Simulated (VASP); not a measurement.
# Si4PtW2 in VASP: relaxation of the atoms with PBEsol

Aim: the relaxation of the atoms of Si4PtW2 with PBEsol.

All numbers are computed with VASP 6.6.1; they aren't measurements. Logs are shortened: lines on timing, memory, paths and dates and some standing lists are left out, and cuts for length are marked.

## (1) The cell of the first run

The cell holds a slab with vacuum, 7 atoms: a = 3.202 Å, b = 3.202 Å, c = 25.495 Å, α = 90.00°, β = 90.00°, γ = 90.00°.

## (2) Relaxation of the atoms, PBEsol

INCAR

```
PREC = Accurate ; ENCUT = 520
EDIFF = 1E-6 ; ISMEAR = 0
SIGMA = 0.1 ; LREAL = F
LASPH = T ; NELM = 100
ALGO = Fast ; ISIF = 2
LWAVE = F ; LCHARG = F
LDIPOL = T ; IDIPOL = 3
DIPOL = 0.5 0.5 0.488 ; GGA = PS
IBRION = 2 ; NSW = 90
EDIFFG = -0.03 ; KPAR = 4
```

KPOINTS

```
regular mesh
0
Gamma
  9 9 1
```

POSCAR

```
Si4PtW2
1.0
    3.2024995621      0.0000000000      0.0000000000
    0.0000000000      3.2024995621      0.0000000000
    0.0000000000      0.0000000000     25.4948902205
Si W Pt
4 2 1
Selective dynamics
Direct
    0.0000000000      0.0000000000      0.3334001412  F F F
    0.0000000000      0.0000000000      0.4348723945  F F F
    0.5000000000      0.5000000000      0.4844341095  T T T
    0.5000000000      0.5000000000      0.5841633354  T T T
    0.5000000000      0.5000000000      0.3841362679  F F F
    0.0000000000      0.0000000000      0.5348591188  T T T
    0.0000000000      0.5000000000      0.6586880729  T T T
```

Potentials or basis: VASP PAW PBE potentials, release 64 (Si, W_sv, Pt).

Run with:

```console
> cat potpaw_PBE.64/Si/POTCAR potpaw_PBE.64/W_sv/POTCAR potpaw_PBE.64/Pt/POTCAR > POTCAR
> mpirun -np 4 vasp_std > vasp.out
```

OUTCAR:

```text
PREC = Accurate
   ENCUT = 520
   EDIFF = 1E-6
   ISMEAR = 0
   LREAL = F
   LASPH = T
   NELM = 100
   ISIF = 2
   GGA = PS
   IBRION = 2
   NSW = 90
   EDIFFG = -0.03

 ion  position               nearest neighbor table
   1  0.000  0.000  0.333-   2 2.59   5 2.61   5 2.61   5 2.61   5 2.61
   2  0.000  0.000  0.435-   6 2.55   1 2.59   3 2.59   3 2.59   3 2.59   3 2.59   5 2.61   5 2.61
                             5 2.61   5 2.61
   3  0.500  0.500  0.484-   4 2.54   5 2.56   2 2.59   2 2.59   2 2.59   2 2.59   6 2.60   6 2.60
                             6 2.60   6 2.60
   4  0.500  0.500  0.584-   7 2.48   7 2.48   3 2.54   6 2.59   6 2.59   6 2.59   6 2.59
   5  0.500  0.500  0.384-   3 2.56   2 2.61   2 2.61   2 2.61   2 2.61   1 2.61   1 2.61   1 2.61
                             1 2.61
   6  0.000  0.000  0.535-   2 2.55   4 2.59   4 2.59   4 2.59   4 2.59   3 2.60   3 2.60   3 2.60
                             3 2.60
   7  0.000  0.500  0.659-   4 2.48   4 2.48

  LATTYP: Found a simple tetragonal cell.
 ALAT       =     3.2024995621
 C/A-ratio  =     7.9609348030

  Lattice vectors:

 A1 = (   3.2024995621,   0.0000000000,   0.0000000000)
 A2 = (   0.0000000000,   3.2024995621,   0.0000000000)
 A3 = (   0.0000000000,   0.0000000000,  25.4948902205)

Analysis of symmetry for initial positions (statically):
=====================================================================
 Subroutine PRICEL returns:
 Original cell was already a primitive cell.

 Routine SETGRP: Setting up the symmetry group for a
 simple tetragonal supercell.

 Subroutine GETGRP returns: Found  4 space group operations
 (whereof  4 operations were pure point group operations)
 out of a pool of 16 trial point group operations.

The static configuration has the point symmetry C_2v.

Analysis of symmetry for dynamics (positions and initial velocities):
=====================================================================
 Subroutine PRICEL returns:
 Original cell was already a primitive cell.

 Routine SETGRP: Setting up the symmetry group for a
 simple tetragonal supercell.

 Subroutine GETGRP returns: Found  4 space group operations
 (whereof  4 operations were pure point group operations)
 out of a pool of 16 trial point group operations.

The dynamic configuration has the point symmetry C_2v.

Analysis of constrained symmetry for selective dynamics:
[... 165 lines left out ...]
  ---------------------------------------------------
  ext. energy  EPLUGINS =         0.00000000
  ---------------------------------------------------
  free energy    TOTEN  =       -56.62340543 eV

  energy without entropy =      -56.60336990  energy(sigma->0) =      -56.61338766

------------------------ aborting loop because EDIFF is reached ----------------------------------------

  FORCE on cell =-STRESS in cart. coord.  units (eV):
  Direction    XX          YY          ZZ          XY          YZ          ZX
  --------------------------------------------------------------------------------------
  -------------------------------------------------------------------------------------
  Total       -5.6580351     -4.8542379     -4.6007763      0.0000000      0.0000000      0.0000000
  in kB      -34.6692876    -29.7440659    -28.1909943      0.0000000      0.0000000      0.0000000
  external PRESSURE =     -30.8681159 kB  Pullay stress =       0.0000000 kB
[... 22 lines left out ...]
  FREE ENERGIE OF THE ION-ELECTRON SYSTEM (eV)
  ---------------------------------------------------
  free  energy   TOTEN  =       -56.6234054322 eV

  energy  without entropy=      -56.6033698954  energy(sigma->0) =      -56.61338766

 dipolmoment           0.000000      0.000000     -0.071353 electrons x Angstroem

--------------------------------------- Ionic step        2  -------------------------------------------

 number of electron      54.0000000 magnetization

------------------------ aborting loop because EDIFF is reached ----------------------------------------
[... 71 lines left out ...]
  FREE ENERGIE OF THE ION-ELECTRON SYSTEM (eV)
  ---------------------------------------------------
  free  energy   TOTEN  =       -56.9949243123 eV

  energy  without entropy=      -56.9793701110  energy(sigma->0) =      -56.98714721

[... ionic steps 4 to 10 ...]

--------------------------------------- Ionic step       11  -------------------------------------------

 number of electron      53.9999999 magnetization

------------------------ aborting loop because EDIFF is reached ----------------------------------------
[... 77 lines left out ...]
--------------------------------------- Ionic step       13  -------------------------------------------

 number of electron      53.9999999 magnetization

 dipolmoment           0.000000      0.000000      0.031592 electrons x Angstroem

 Free energy of the ion-electron system (eV)
  ---------------------------------------------------
  ext. energy  EPLUGINS =         0.00000000
  ---------------------------------------------------
  free energy    TOTEN  =       -57.03367150 eV

  energy without entropy =      -57.01656609  energy(sigma->0) =      -57.02511880

 E-fermi :   1.2044     XC(G=0):  -5.5213

 val. band max:        1.2034873443   @ k =   0.0000   0.4444   0.0000
 cond. band min:       1.2074752943   @ k =   0.1111   0.1111   0.0000
 fundamental gap:      0.0039879501
 Fermi energy:         1.2043606082

 k-point     1 :       0.0000    0.0000    0.0000
  band No.  band energies     occupation
      1     -72.5030      2.00000
      2     -72.4748      2.00000
      3     -36.8057      2.00000
      4     -36.7403      2.00000
      5     -36.7172      2.00000
      6     -36.7097      2.00000
[... 829 lines left out ...]
     31       3.6760      0.00000
     32       4.1421      0.00000

 [... further k-points ...]

------------------------ aborting loop because EDIFF is reached ----------------------------------------

 vacuum level on the upper side and lower side of the slab       (xc-potential included)         0.259        -0.289

  FORCE on cell =-STRESS in cart. coord.  units (eV):
  Direction    XX          YY          ZZ          XY          YZ          ZX
  --------------------------------------------------------------------------------------
  -------------------------------------------------------------------------------------
  Total       -1.8752074     -4.9754087     -0.7950354      0.0000000      0.0000000      0.0000000
  in kB      -11.4902265    -30.4865330     -4.8715339      0.0000000      0.0000000      0.0000000
  external PRESSURE =     -15.6160978 kB  Pullay stress =       0.0000000 kB
[... 22 lines left out ...]
  FREE ENERGIE OF THE ION-ELECTRON SYSTEM (eV)
  ---------------------------------------------------
  free  energy   TOTEN  =       -57.0336715031 eV

  energy  without entropy=      -57.0165660904  energy(sigma->0) =      -57.02511880

 reached required accuracy - stopping structural energy minimisation

 vacuum level on the upper side and lower side of the slab         6.329         5.770
```

OSZICAR:

```text
N       E                     dE             d eps       ncg     rms          rms(c)
DAV:   1     0.423338383655E+03    0.42334E+03   -0.28445E+04  1952   0.145E+03
DAV:   2    -0.354345040928E+02   -0.45877E+03   -0.45115E+03  1920   0.349E+02
DAV:   3    -0.591288323181E+02   -0.23694E+02   -0.23245E+02  2056   0.744E+01
[... 153 lines left out ...]
RMM:   3    -0.570337975620E+02   -0.13521E-03   -0.70387E-04  2043   0.122E-01    0.513E-02
RMM:   4    -0.570338011563E+02   -0.35943E-05   -0.32327E-04  2067   0.587E-02    0.478E-02
RMM:   5    -0.570336754187E+02    0.12574E-03   -0.63204E-05  1602   0.306E-02    0.180E-02
RMM:   6    -0.570336721449E+02    0.32738E-05   -0.55743E-05  1655   0.271E-02    0.761E-03
RMM:   7    -0.570336715031E+02    0.64180E-06   -0.77615E-06  1325   0.127E-02
  13 F= -.57033672E+02 E0= -.57025119E+02  d E =-.231431E-03
```

It took 16 min on 4 MPI ranks of Oxide Virtual Turin-like, shared host; peak memory 0.47 GiB.

Results:

```
Free energy               : -57.0337 eV
Energy gained by relaxing : 58.6 meV/atom
Ionic steps               : 13
Band gap on the k mesh    : zero (bands 27 and 28 overlap by 0.92 eV)
```

Step by step:
| step | energy change (eV) | largest force on free atoms (eV/Å) | pressure (GPa) |
| --- | --- | --- | --- |
| 1 | 0.0000 | 2.6059 | -3.09 |
| 2 | -0.3679 | 0.6259 | -2.48 |
| 3 | -0.3715 | 0.5036 | -2.35 |
| 4 | -0.3926 | 0.2844 | -2.21 |
| 5 | -0.3996 | 0.2591 | -2.05 |
| 6 | -0.3997 | 0.2575 | -2.04 |
| 7 | -0.4024 | 0.1632 | -2.07 |
| 8 | -0.4024 | 0.1802 | -2.07 |
| 9 | -0.4051 | 0.1320 | -1.97 |
| 10 | -0.4081 | 0.1599 | -1.76 |
| 11 | -0.4100 | 0.0481 | -1.60 |
| 12 | -0.4100 | 0.0445 | -1.61 |
| 13 | -0.4103 | 0.0267 | -1.56 |

Final structure:
```
Si W Pt
1.0
     3.20250    0.00000    0.00000
     0.00000    3.20250    0.00000
     0.00000    0.00000   25.49489
Si W Pt
4 2 1
Direct
  0.00000 0.00000 0.33340
  0.00000 0.00000 0.43487
  0.50000 0.50000 0.48491
  0.50000 0.50000 0.58643
  0.50000 0.50000 0.38414
  0.00000 0.00000 0.53498
  0.00000 0.50000 0.64957
```

Levels at points of the mesh, in eV from the Fermi level:
```
           k point  band 23  band 24  band 25  band 26  band 27  band 28  band 29  band 30  band 31  band 32
(0.00, 0.00, 0.00)    -1.49    -1.17    -0.48    -0.44     0.81     0.85     0.96     1.21     1.28     2.48
```

Caveat: the PAW data sets were made with another functional, which shifts forces and pressure a little; spin-orbit coupling is left out, which moves the levels of the heavy elements.
